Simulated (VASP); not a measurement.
# SmS (Fm-3m) in VASP: single point with LDA+U

Aim: the single point of SmS with LDA+U.

Everything below comes from runs of VASP 6.6.1. Logs are shortened: lines on timing, memory, paths and dates and some standing lists are left out, and cuts for length are marked.

### Step 1. The cell of the first run

The structure is cubic, space group Fm-3m (No. 225). The conventional cell has a = 5.721 Å, b = 5.721 Å, c = 5.721 Å, α = 90.00°, β = 90.00°, γ = 90.00°. Within 3.8 Å of Sm (site symmetry m-3m) lie 6 S at 2.86 Å. Within 3.8 Å of S (site symmetry m-3m) lie 6 Sm at 2.86 Å.

### Step 2. Single point, LDA+U, collinear spin, ferromagnetic start

Input file INCAR:

```
PREC = Accurate
ENCUT = 520
EDIFF = 1E-6
ISMEAR = -1
SIGMA = 0.025
LREAL = F
LASPH = T
NELM = 150
ALGO = Normal
ISIF = 2
LWAVE = F
LCHARG = T
ISPIN = 2
MAGMOM = 6.25 0
LORBIT = 11
LMAXMIX = 6
LDAU = T
LDAUTYPE = 2
LDAUL = 3 -1
LDAUU = 6 0
LDAUJ = 0 0
LDAUPRINT = 1
GGA = CA
LELF = T
LVHAR = T
NBANDS = 22
```

Input file KPOINTS:

```
Automatic mesh
0
Gamma
  12 12 12
```

Input file POSCAR:

```
SmS
1.0
    0.0000000000      2.8606286169      2.8606286169
    2.8606286169      0.0000000000      2.8606286169
    2.8606286169      2.8606286169      0.0000000000
Sm S
1 1
Direct
    0.5000000000      0.5000000000      0.5000000000
    0.0000000000      0.0000000000      0.0000000000
```

Potentials or basis: VASP PAW PBE potentials, release 64 (Sm, S).

The run is started by

```console
> cat potpaw_PBE.64/Sm/POTCAR potpaw_PBE.64/S/POTCAR > POTCAR
> mpirun -np 1 vasp_std > vasp.out
```

OUTCAR:

```text
PREC = Accurate
   ENCUT = 520
   EDIFF = 1E-6
   ISMEAR = -1
   LREAL = F
   LASPH = T
   NELM = 150
   ISIF = 2
   ISPIN = 2
   LORBIT = 11
   GGA = CA

 ion  position               nearest neighbor table
   1  0.500  0.500  0.500-   2 2.86   2 2.86   2 2.86   2 2.86   2 2.86   2 2.86
   2  0.000  0.000  0.000-   1 2.86   1 2.86   1 2.86   1 2.86   1 2.86   1 2.86

  LATTYP: Found a face centered cubic cell.
 ALAT       =     5.7212572338

  Lattice vectors:

 A1 = (   0.0000000000,   2.8606286169,   2.8606286169)
 A2 = (   2.8606286169,   0.0000000000,   2.8606286169)
 A3 = (   2.8606286169,   2.8606286169,   0.0000000000)

Analysis of symmetry for initial positions (statically):
=====================================================================
 Subroutine PRICEL returns:
 Original cell was already a primitive cell.

 Routine SETGRP: Setting up the symmetry group for a
 face centered cubic supercell.

 Subroutine GETGRP returns: Found 48 space group operations
 (whereof 48 operations were pure point group operations)
 out of a pool of 48 trial point group operations.

The static configuration has the point symmetry O_h .

Analysis of symmetry for dynamics (positions and initial velocities):
=====================================================================
 Subroutine PRICEL returns:
 Original cell was already a primitive cell.

 Routine SETGRP: Setting up the symmetry group for a
 face centered cubic supercell.

 Subroutine GETGRP returns: Found 48 space group operations
 (whereof 48 operations were pure point group operations)
 out of a pool of 48 trial point group operations.

The dynamic configuration has the point symmetry O_h .

Analysis of structural, dynamic, and magnetic symmetry:
=====================================================================
 Subroutine PRICEL returns:
 Original cell was already a primitive cell.

 Routine SETGRP: Setting up the symmetry group for a
 face centered cubic supercell.

 Subroutine GETGRP returns: Found 48 space group operations
 (whereof 48 operations were pure point group operations)
 out of a pool of 48 trial point group operations.

The overall configuration has the point symmetry O_h .

 Subroutine INISYM returns: Found 48 space group operations
 (whereof 48 operations are pure point group operations),
 and found     1 'primitive' translations

----------------------------------------------------------------------------------------

                                     Primitive cell

  volume of cell :      46.8182

  direct lattice vectors                    reciprocal lattice vectors
     0.000000000  2.860628617  2.860628617    -0.174786757  0.174786757  0.174786757
     2.860628617  0.000000000  2.860628617     0.174786757 -0.174786757  0.174786757
     2.860628617  2.860628617  0.000000000     0.174786757  0.174786757 -0.174786757

  length of vectors
     4.045539787  4.045539787  4.045539787     0.302739544  0.302739544  0.302739544

  position of ions in fractional coordinates (direct lattice)
     0.500000000  0.500000000  0.500000000
[... 112 lines left out ...]
   LRPA    =     F    only Hartree local field effects (RPA)
 spin polarized calculation
  energy-cutoff  :      520.00
  volume of cell :       46.82
 maximum number of plane-waves:      1283
   NGX = 15   NGY = 15   NGZ = 15

atom =   1  type =  1  l = 3

 onsite density matrix

spin component  1

  0.7113 -0.0000 -0.2055 -0.0000  0.0000 -0.0000  0.0000
 -0.0000  0.9772 -0.0000 -0.0000  0.0000 -0.0000 -0.0000
 -0.2055 -0.0000  0.8174 -0.0000 -0.0000 -0.0000  0.0000
 -0.0000 -0.0000 -0.0000  0.5521  0.0000 -0.0000  0.0000
  0.0000  0.0000 -0.0000  0.0000  0.8174  0.0000  0.2055
 -0.0000 -0.0000 -0.0000 -0.0000  0.0000  0.9766  0.0000
  0.0000 -0.0000  0.0000  0.0000  0.2055  0.0000  0.7113

spin component  2

  0.0031  0.0000  0.0015 -0.0000 -0.0000  0.0000 -0.0000
  0.0000  0.0001  0.0000  0.0000 -0.0000 -0.0000  0.0000
  0.0015  0.0000  0.0024  0.0000  0.0000  0.0000  0.0000
 -0.0000  0.0000  0.0000  0.0043  0.0000  0.0000 -0.0000
 -0.0000 -0.0000  0.0000  0.0000  0.0024 -0.0000 -0.0015
  0.0000 -0.0000  0.0000  0.0000 -0.0000  0.0012 -0.0000
 -0.0000  0.0000  0.0000 -0.0000 -0.0015 -0.0000  0.0031

 occupancies and eigenvectors

  o =  0.0001  v =  0.0000  0.0000  0.0000  0.0000  0.0000  0.0000  0.0000  0.0000  1.0000 -0.0000 -0.0000  0.0000 -0.0000  0.0000      0.0000  0.0000  0.0000  0.0000  0.0000  0.0000  0.0000  0.0000  0.0000  0.0000  0.0000  0.0000  0.0000  0.0000
  o =  0.0012  v =  0.0000  0.0000  0.0000  0.0000  0.0000  0.0000  0.0000  0.0010  0.0000 -0.0013 -0.0000  0.0012  1.0000  0.0010      0.0000  0.0000  0.0000  0.0000  0.0000  0.0000  0.0000  0.0000  0.0000  0.0000  0.0000  0.0000  0.0000  0.0000
  o =  0.0012  v =  0.0000  0.0000  0.0000  0.0000  0.0000  0.0000  0.0000  0.6108 -0.0000 -0.7885  0.0000  0.0573 -0.0018  0.0444      0.0000  0.0000  0.0000  0.0000  0.0000  0.0000  0.0000  0.0000  0.0000  0.0000  0.0000  0.0000  0.0000  0.0000
  o =  0.0012  v =  0.0000  0.0000  0.0000  0.0000  0.0000  0.0000  0.0000 -0.0444 -0.0000  0.0573 -0.0000  0.7885 -0.0015  0.6108      0.0000  0.0000  0.0000  0.0000  0.0000  0.0000  0.0000  0.0000  0.0000  0.0000  0.0000  0.0000  0.0000  0.0000
  o =  0.0043  v =  0.0000  0.0000  0.0000  0.0000  0.0000  0.0000  0.0000  0.0000 -0.0000 -0.0000 -1.0000  0.0010 -0.0000 -0.0013      0.0000  0.0000  0.0000  0.0000  0.0000  0.0000  0.0000  0.0000  0.0000  0.0000  0.0000  0.0000  0.0000  0.0000
  o =  0.0043  v =  0.0000  0.0000  0.0000  0.0000  0.0000  0.0000  0.0000  0.7906  0.0000  0.6124 -0.0000 -0.0000  0.0000 -0.0000      0.0000  0.0000  0.0000  0.0000  0.0000  0.0000  0.0000  0.0000  0.0000  0.0000  0.0000  0.0000  0.0000  0.0000
  o =  0.0043  v =  0.0000  0.0000  0.0000  0.0000  0.0000  0.0000  0.0000  0.0000 -0.0000  0.0000  0.0017  0.6124 -0.0000 -0.7906      0.0000  0.0000  0.0000  0.0000  0.0000  0.0000  0.0000  0.0000  0.0000  0.0000  0.0000  0.0000  0.0000  0.0000
  o =  0.5521  v =  0.7904  0.0000  0.6123  0.0060 -0.0100 -0.0000  0.0129  0.0000  0.0000  0.0000  0.0000  0.0000  0.0000  0.0000      0.0000  0.0000  0.0000  0.0000  0.0000  0.0000  0.0000  0.0000  0.0000  0.0000  0.0000  0.0000  0.0000  0.0000
  o =  0.5521  v =  0.0137  0.0000  0.0106 -0.2764  0.5884  0.0000 -0.7596  0.0000  0.0000  0.0000  0.0000  0.0000  0.0000  0.0000      0.0000  0.0000  0.0000  0.0000  0.0000  0.0000  0.0000  0.0000  0.0000  0.0000  0.0000  0.0000  0.0000  0.0000
  o =  0.5521  v =  0.0010 -0.0000  0.0008 -0.9610 -0.1693 -0.0000  0.2186  0.0000  0.0000  0.0000  0.0000  0.0000  0.0000  0.0000      0.0000  0.0000  0.0000  0.0000  0.0000  0.0000  0.0000  0.0000  0.0000  0.0000  0.0000  0.0000  0.0000  0.0000
  o =  0.9766  v =  0.0037  0.0000 -0.0047 -0.0000 -0.7454 -0.3330 -0.5774  0.0000  0.0000  0.0000  0.0000  0.0000  0.0000  0.0000      0.0000  0.0000  0.0000  0.0000  0.0000  0.0000  0.0000  0.0000  0.0000  0.0000  0.0000  0.0000  0.0000  0.0000
  o =  0.9766  v =  0.6124 -0.0000 -0.7906  0.0000  0.0045  0.0020  0.0035  0.0000  0.0000  0.0000  0.0000  0.0000  0.0000  0.0000      0.0000  0.0000  0.0000  0.0000  0.0000  0.0000  0.0000  0.0000  0.0000  0.0000  0.0000  0.0000  0.0000  0.0000
  o =  0.9766  v =  0.0000 -0.0000  0.0000  0.0000  0.2632 -0.9429  0.2039  0.0000  0.0000  0.0000  0.0000  0.0000  0.0000  0.0000      0.0000  0.0000  0.0000  0.0000  0.0000  0.0000  0.0000  0.0000  0.0000  0.0000  0.0000  0.0000  0.0000  0.0000
  o =  0.9772  v =  0.0000  1.0000 -0.0000 -0.0000  0.0000  0.0000  0.0000  0.0000  0.0000  0.0000  0.0000  0.0000  0.0000  0.0000      0.0000  0.0000  0.0000  0.0000  0.0000  0.0000  0.0000  0.0000  0.0000  0.0000  0.0000  0.0000  0.0000  0.0000

 number of electron      21.9999997 magnetization       5.8699774

 Free energy of the ion-electron system (eV)
  ---------------------------------------------------
  ext. energy  EPLUGINS =         0.00000000
  ---------------------------------------------------
  free energy    TOTEN  =       -15.99695480 eV

  energy without entropy =      -15.97518690  energy(sigma->0) =      -15.98607085

 E-fermi :   4.8717     XC(G=0): -10.6008

 val. band max:        4.8712381364   @ k =  -0.2500   0.2500   0.0000
 cond. band min:       4.8720828233   @ k =  -0.3333   0.3333   0.0833
 fundamental gap:      0.0008446868
 Fermi energy:         4.8717121255

 spin component 1

 k-point     1 :       0.0000    0.0000    0.0000
  band No.  band energies     occupation
      1     -34.5432      1.00000
      2     -14.2363      1.00000
      3     -14.2363      1.00000
      4     -14.2363      1.00000
      5      -8.8111      1.00000
      6       2.0514      1.00000
[... 1193 lines left out ...]
     21      12.9039      0.00000
     22      13.9259      0.00000

 [... further k-points ...]

------------------------ aborting loop because EDIFF is reached ----------------------------------------

  FORCE on cell =-STRESS in cart. coord.  units (eV):
  Direction    XX          YY          ZZ          XY          YZ          ZX
  --------------------------------------------------------------------------------------
  -------------------------------------------------------------------------------------
  Total       -0.1556399     -0.1556399     -0.1556399     -0.0000000      0.0000000      0.0000000
  in kB       -5.3261941     -5.3261941     -5.3261941     -0.0000000      0.0000000      0.0000000
  external PRESSURE =      -5.3261941 kB  Pullay stress =       0.0000000 kB

 VOLUME and BASIS-vectors are now :
 -----------------------------------------------------------------------------
  energy-cutoff  :      520.00
  volume of cell :       46.82
      direct lattice vectors                 reciprocal lattice vectors
     0.000000000  2.860628617  2.860628617    -0.174786757  0.174786757  0.174786757
     2.860628617  0.000000000  2.860628617     0.174786757 -0.174786757  0.174786757
     2.860628617  2.860628617  0.000000000     0.174786757  0.174786757 -0.174786757

 POSITION                                       TOTAL-FORCE (eV/Angst)
 -----------------------------------------------------------------------------------
      2.86063      2.86063      2.86063        -0.000000      0.000000     -0.000000
      0.00000      0.00000      0.00000         0.000000      0.000000      0.000000
 -----------------------------------------------------------------------------------
    total drift:                                0.000000     -0.000000      0.000000

  FREE ENERGIE OF THE ION-ELECTRON SYSTEM (eV)
  ---------------------------------------------------
  free  energy   TOTEN  =       -15.9969547997 eV

  energy  without entropy=      -15.9751868980  energy(sigma->0) =      -15.98607085

 total charge

# of ion       s       p       d       f       tot
--------------------------------------------------
    1        2.017   5.640   0.416   5.572  13.645
    2        1.311   2.431   0.000   0.000   3.742
--------------------------------------------------
tot          3.327   8.071   0.416   5.572  17.387

 magnetization (x)

# of ion       s       p       d       f       tot
--------------------------------------------------
    1       -0.011  -0.069   0.090   5.540   5.550
    2       -0.007  -0.058   0.000   0.000  -0.066
--------------------------------------------------
tot         -0.018  -0.128   0.090   5.540   5.484
```

Wall time 3.6 min (1 thread of AMD EPYC 7R13 (Zen 3), shared host); peak memory 0.23 GiB.

What came out:

```yaml
Free_energy: -15.9970 eV
Pressure: -0.5 GPa
Net_moment: 5.87 μB per cell
Site_moments: Sm +5.55; S -0.07 μB
Valence_electrons_inside_the_program's_atomic_spheres: Sm 13.64; S 3.74
```

Levels at points of the mesh, in eV from the Fermi level:
Spin up:
```csv
k point,band 11,band 12,band 13,band 14,band 15,band 16,band 17,band 18
"(0.00, 0.00, 0.00)",-2.44,-2.44,0.52,0.52,0.52,0.87,0.87,0.87
"(0.50, 0.00, 0.00)",-2.44,-2.34,-0.12,-0.02,-0.02,3.46,3.59,3.96
"(0.50, 0.50, 0.00)",-2.14,-2.14,-1.27,-0.06,0.18,0.18,3.21,4.12
```
Spin down:
```csv
k point,band 5,band 6,band 7,band 8,band 9,band 10,band 11,band 12
"(0.00, 0.00, 0.00)",-13.63,-2.48,-2.48,-2.48,1.47,1.47,1.47,2.03
"(0.50, 0.00, 0.00)",-12.13,-5.50,-4.05,-4.05,3.24,4.20,4.81,4.81
"(0.50, 0.50, 0.00)",-13.28,-3.56,-2.79,-2.79,-0.78,3.89,4.64,5.97
```

Eigenvalues of the final occupation matrices:
```csv
site,spin,trace,eigenvalues
site 1 f,1,5.56,0.55 0.55 0.55 0.98 0.98 0.98 0.98
site 1 f,2,0.02,0.00 0.00 0.00 0.00 0.00 0.00 0.00
```

Caveat: the magnetic or orbital state may not be the lowest; the PAW data sets were made with another functional, which shifts forces and pressure a little; spin-orbit coupling is left out, which moves the levels of the heavy elements. The state reached can hang on the start; a lower one may exist.
